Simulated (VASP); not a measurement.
# KLuS2 (R-3m) in VASP: single point with PBEsol

Aim: the single point of KLuS2 with PBEsol.

Everything below comes from runs of VASP 6.6.1. Logs are shortened: lines on timing, memory, paths and dates and some standing lists are left out, and cuts for length are marked.

## (1) The cell of the first run

It takes space group R-3m (No. 166, trigonal). The conventional cell has a = 3.910 Å, b = 3.910 Å, c = 21.697 Å, α = 90.00°, β = 90.00°, γ = 120.00°. Within 4.3 Å of K (site symmetry -3m) lie 6 S at 3.13 Å and 6 K at 3.91 Å and 6 Lu at 4.26 Å. Within 3.5 Å of Lu (site symmetry -3m) lie 6 S at 2.68 Å. Within 3.5 Å of S (site symmetry 3m) lie 3 Lu at 2.68 Å and 3 K at 3.13 Å.

## (2) Single point, PBEsol, non-collinear spin, zero start, spin-orbit coupling

Input file INCAR:

```
SYSTEM = KLuS2
PREC = Accurate ; ENCUT = 520
EDIFF = 1E-6 ; ISMEAR = 0
SIGMA = 0.01 ; LREAL = .FALSE.
LASPH = .TRUE. ; NELM = 150
ALGO = Normal ; ISIF = 2
LWAVE = .FALSE. ; LCHARG = .TRUE.
MAGMOM = 0 0 0 0 0 0 0 0 0 0 0 0 ; LORBIT = 11
LSORBIT = .TRUE. ; GGA_COMPAT = .FALSE.
LORBMOM = .TRUE. ; GGA = PS
LVHAR = .TRUE. ; NBANDS = 60
KPAR = 2
```

Input file KPOINTS:

```
Automatic mesh
0
G
  8 8 8
  0 0 0
```

Input file POSCAR:

```
KLuS2
1.0
    1.9550324968      1.1287385383      7.2324362523
   -1.9550324968      1.1287385383      7.2324362523
    0.0000000000     -2.2574770766      7.2324362523
K Lu S
1 1 2
Direct
    0.0000000000      0.0000000000      0.0000000000
    0.5000000000      0.5000000000      0.5000000000
    0.2334181760      0.2334181760      0.2334181760
    0.7665818240      0.7665818240      0.7665818240
```

Potentials or basis: VASP PAW PBE potentials, release 64 (K_sv, Lu, S).

Started as:

```bash
$ cat potpaw_PBE.64/K_sv/POTCAR potpaw_PBE.64/Lu/POTCAR potpaw_PBE.64/S/POTCAR > POTCAR
$ mpirun -np 2 vasp_ncl > vasp.out
```

OUTCAR:

```text
SYSTEM = KLuS2
   PREC = Accurate
   ENCUT = 520
   EDIFF = 1E-6
   ISMEAR = 0
   LREAL = .FALSE.
   LASPH = .TRUE.
   NELM = 150
   ISIF = 2
   LORBIT = 11
   LSORBIT = .TRUE.
   GGA = PS

 ion  position               nearest neighbor table
   1  0.000  0.000  0.000-   4 3.13   3 3.13   4 3.13   4 3.13   3 3.13   3 3.13
   2  0.500  0.500  0.500-   3 2.68   4 2.68   3 2.68   3 2.68   4 2.68   4 2.68
   3  0.233  0.233  0.233-   2 2.68   2 2.68   2 2.68   1 3.13   1 3.13   1 3.13
   4  0.767  0.767  0.767-   2 2.68   2 2.68   2 2.68   1 3.13   1 3.13   1 3.13

  LATTYP: Found a trigonal (rhomboedric) cell.
 ALAT       =     7.5765649799
 COS(alpha) =     0.8668340314

  Lattice vectors:

 A1 = (   1.9550324968,   1.1287385383,   7.2324362523)
 A2 = (  -1.9550324968,   1.1287385383,   7.2324362523)
 A3 = (   0.0000000000,  -2.2574770766,   7.2324362523)

Analysis of symmetry for initial positions (statically):
=====================================================================
 Subroutine PRICEL returns:
 Original cell was already a primitive cell.

 Routine SETGRP: Setting up the symmetry group for a
 trigonal (rhombohedral) supercell.

 Subroutine GETGRP returns: Found 12 space group operations
 (whereof 12 operations were pure point group operations)
 out of a pool of 12 trial point group operations.

The static configuration has the point symmetry D_3d.

Analysis of symmetry for dynamics (positions and initial velocities):
=====================================================================
 Subroutine PRICEL returns:
 Original cell was already a primitive cell.

 Routine SETGRP: Setting up the symmetry group for a
 trigonal (rhombohedral) supercell.

 Subroutine GETGRP returns: Found 12 space group operations
 (whereof 12 operations were pure point group operations)
 out of a pool of 12 trial point group operations.

The dynamic configuration has the point symmetry D_3d.

Analysis of structural, dynamic, and magnetic symmetry:
=====================================================================
 Subroutine PRICEL returns:
 Original cell was already a primitive cell.

 Routine SETGRP: Setting up the symmetry group for a
 trigonal (rhombohedral) supercell.

 Subroutine GETGRP returns: Found 12 space group operations
 (whereof 12 operations were pure point group operations)
 out of a pool of 12 trial point group operations.

The overall configuration has the point symmetry D_3d.

 Subroutine INISYM returns: Found 12 space group operations
 (whereof 12 operations are pure point group operations),
 and found     1 'primitive' translations

----------------------------------------------------------------------------------------

                                     Primitive cell

  volume of cell :      95.7598

  direct lattice vectors                    reciprocal lattice vectors
     1.955032497  1.128738538  7.232436252     0.255750225  0.147657461  0.046088665
    -1.955032497  1.128738538  7.232436252    -0.255750225  0.147657461  0.046088665
     0.000000000 -2.257477077  7.232436252     0.000000000 -0.295314922  0.046088665

  length of vectors
     7.576564980  7.576564980  7.576564980     0.298889726  0.298889726  0.298889726

  position of ions in fractional coordinates (direct lattice)
     0.000000000  0.000000000  0.000000000
     0.500000000  0.500000000  0.500000000
     0.233418176  0.233418176  0.233418176
     0.766581824  0.766581824  0.766581824

  ion indices of the primitive-cell ions
   primitive index   ion index
                 1           1
                 2           2
                 3           3
[... 122 lines left out ...]
  free energy    TOTEN  =       -23.05917378 eV

  energy without entropy =      -23.05917378  energy(sigma->0) =      -23.05917378

 E-fermi :   1.9928     XC(G=0):  -9.6387

 val. band max:        1.9329701004   @ k =   0.0000   0.0000   0.0000
 cond. band min:       3.9701047629   @ k =   0.5000   0.5000  -0.0000
 fundamental gap:      2.0371346625
 Fermi energy:         1.9927737100

 k-point     1 :       0.0000    0.0000    0.0000
  band No.  band energies     occupation
      1     -53.0862      1.00000
      2     -53.0862      1.00000
      3     -27.9958      1.00000
      4     -27.9958      1.00000
      5     -27.0421      1.00000
      6     -27.0421      1.00000
[... 1453 lines left out ...]
     57       7.8935      0.00000
     58       7.8935      0.00000

 [... further k-points ...]

 [bands above 58 left out]

------------------------ aborting loop because EDIFF is reached ----------------------------------------

  FORCE on cell =-STRESS in cart. coord.  units (eV):
  Direction    XX          YY          ZZ          XY          YZ          ZX
  --------------------------------------------------------------------------------------
  -------------------------------------------------------------------------------------
  Total        0.0792747      0.0792747      0.1265028      0.0000000     -0.0000000      0.0000000
  in kB        1.3263614      1.3263614      2.1165458      0.0000000     -0.0000000      0.0000000
  external PRESSURE =       1.5897562 kB  Pullay stress =       0.0000000 kB

 VOLUME and BASIS-vectors are now :
 -----------------------------------------------------------------------------
  energy-cutoff  :      520.00
  volume of cell :       95.76
      direct lattice vectors                 reciprocal lattice vectors
     1.955032497  1.128738538  7.232436252     0.255750225  0.147657461  0.046088665
    -1.955032497  1.128738538  7.232436252    -0.255750225  0.147657461  0.046088665
     0.000000000 -2.257477077  7.232436252     0.000000000 -0.295314922  0.046088665

 POSITION                                       TOTAL-FORCE (eV/Angst)
 -----------------------------------------------------------------------------------
      0.00000      0.00000      0.00000         0.000000      0.000000      0.000000
      0.00000      0.00000     10.84865         0.000000      0.000000     -0.000000
      0.00000      0.00000      5.06455         0.000000     -0.000000      0.014698
      0.00000      0.00000     16.63276         0.000000      0.000000     -0.014698
 -----------------------------------------------------------------------------------
    total drift:                                0.000000      0.000000      0.000000

  FREE ENERGIE OF THE ION-ELECTRON SYSTEM (eV)
  ---------------------------------------------------
  free  energy   TOTEN  =       -23.0591737786 eV

  energy  without entropy=      -23.0591737786  energy(sigma->0) =      -23.05917378

 orbital moment (x)

 # of ion     p       d       f       tot
 ------------------------------------------------
  1         0.000   0.000   0.000   0.000
  2        -0.000   0.000   0.000   0.000
  3        -0.000   0.000   0.000  -0.000
  4         0.000   0.000   0.000   0.000
 ------------------------------------------------
           -0.000   0.000   0.000   0.000

 orbital moment (y)

 # of ion     p       d       f       tot
 ------------------------------------------------
  1        -0.000   0.000   0.000  -0.000
  2         0.000   0.000   0.000   0.000
  3         0.000   0.000   0.000   0.000
  4         0.000   0.000   0.000   0.000
 ------------------------------------------------
            0.000   0.000   0.000   0.000

 orbital moment (z)

 # of ion     p       d       f       tot
 ------------------------------------------------
  1         0.000  -0.000   0.000  -0.000
  2         0.000   0.000   0.000   0.000
  3         0.000   0.000   0.000   0.000
  4         0.000   0.000   0.000   0.000
 ------------------------------------------------
            0.000  -0.000   0.000   0.000

 Spin-Orbit-Coupling matrix elements

 Ion:    1  E_soc:     -0.0080058
 l=   1
     0.0000000    -0.0013345    -0.0013332
    -0.0013345     0.0000000    -0.0013345
    -0.0013332    -0.0013345     0.0000000
 l=   2
     0.0000000    -0.0000001     0.0000000    -0.0000001    -0.0000001
    -0.0000001     0.0000000    -0.0000001    -0.0000000    -0.0000001
     0.0000000    -0.0000001     0.0000000    -0.0000001     0.0000000
    -0.0000001    -0.0000000    -0.0000001     0.0000000    -0.0000001
    -0.0000001    -0.0000001     0.0000000    -0.0000001     0.0000000
 l=   3
     0.0000000     0.0000000     0.0000000     0.0000000     0.0000000     0.0000000     0.0000000
     0.0000000     0.0000000     0.0000000     0.0000000     0.0000000     0.0000000     0.0000000
     0.0000000     0.0000000     0.0000000     0.0000000     0.0000000     0.0000000     0.0000000
     0.0000000     0.0000000     0.0000000     0.0000000     0.0000000     0.0000000     0.0000000
[... 49 lines left out ...]
 l=   2
     0.0000000     0.0000000     0.0000000     0.0000000     0.0000000
     0.0000000     0.0000000     0.0000000     0.0000000     0.0000000
     0.0000000     0.0000000     0.0000000     0.0000000     0.0000000
     0.0000000     0.0000000     0.0000000     0.0000000     0.0000000
     0.0000000     0.0000000     0.0000000     0.0000000     0.0000000
 l=   3
     0.0000000     0.0000000     0.0000000     0.0000000     0.0000000     0.0000000     0.0000000
     0.0000000     0.0000000     0.0000000     0.0000000     0.0000000     0.0000000     0.0000000
     0.0000000     0.0000000     0.0000000     0.0000000     0.0000000     0.0000000     0.0000000
     0.0000000     0.0000000     0.0000000     0.0000000     0.0000000     0.0000000     0.0000000
     0.0000000     0.0000000     0.0000000     0.0000000     0.0000000     0.0000000     0.0000000
     0.0000000     0.0000000     0.0000000     0.0000000     0.0000000     0.0000000     0.0000000
     0.0000000     0.0000000     0.0000000     0.0000000     0.0000000     0.0000000     0.0000000

 total charge

# of ion       s       p       d       f       tot
--------------------------------------------------
    1        1.962   5.573   0.041   0.000   7.575
    2        2.231   6.112   0.802  14.031  23.175
    3        1.313   2.453   0.000   0.000   3.767
    4        1.313   2.453   0.000   0.000   3.767
--------------------------------------------------
tot          6.819  16.591   0.843  14.031  38.283

 magnetization (x)

# of ion       s       p       d       f       tot
--------------------------------------------------
    1       -0.000  -0.000   0.000   0.000  -0.000
    2        0.000   0.000  -0.000   0.000  -0.000
    3        0.000   0.000   0.000   0.000   0.000
    4        0.000   0.000   0.000   0.000   0.000
--------------------------------------------------
tot          0.000  -0.000  -0.000   0.000   0.000

 magnetization (y)

# of ion       s       p       d       f       tot
--------------------------------------------------
    1        0.000   0.000   0.000   0.000   0.000
    2        0.000   0.000  -0.000   0.000  -0.000
    3        0.000  -0.000   0.000   0.000  -0.000
    4        0.000   0.000   0.000   0.000   0.000
--------------------------------------------------
tot          0.000   0.000  -0.000   0.000  -0.000

 magnetization (z)

# of ion       s       p       d       f       tot
--------------------------------------------------
    1        0.000   0.000   0.000   0.000   0.000
    2        0.000   0.000   0.000   0.000   0.000
    3        0.000   0.000   0.000   0.000   0.000
    4        0.000   0.000   0.000   0.000   0.000
--------------------------------------------------
tot          0.000   0.000   0.000   0.000   0.000
```

Wall time 16 min (2 MPI ranks of Intel Xeon 6975P-C (Granite Rapids), shared host); peak memory 1.4 GiB.

Results:

| Item | Value |
| --- | --- |
| Free energy | -23.0592 eV |
| Pressure | 0.2 GPa |
| Largest force | 0.015 eV/Å |
| Net moment | 0.00 μB per cell |
| Valence electrons inside the program's atomic spheres | K 7.58; Lu 23.18; S 3.77 |

Forces on the atoms (eV/Å):
```
K    0.000  0.000  0.000
Lu   0.000  0.000  0.000
S    0.000  0.000  0.015
S    0.000  0.000 -0.015
```

Stress tensor (GPa, compression positive):
```
0.13 0.00 0.00
0.00 0.13 0.00
0.00 0.00 0.21
```

Moments on the atoms (μB; x, y, z):
```
K   0.00 0.00 0.00
Lu  0.00 0.00 0.00
S   0.00 0.00 0.00
S   0.00 0.00 0.00
```

Caveat: the PAW data sets were made with another functional, which shifts forces and pressure a little.
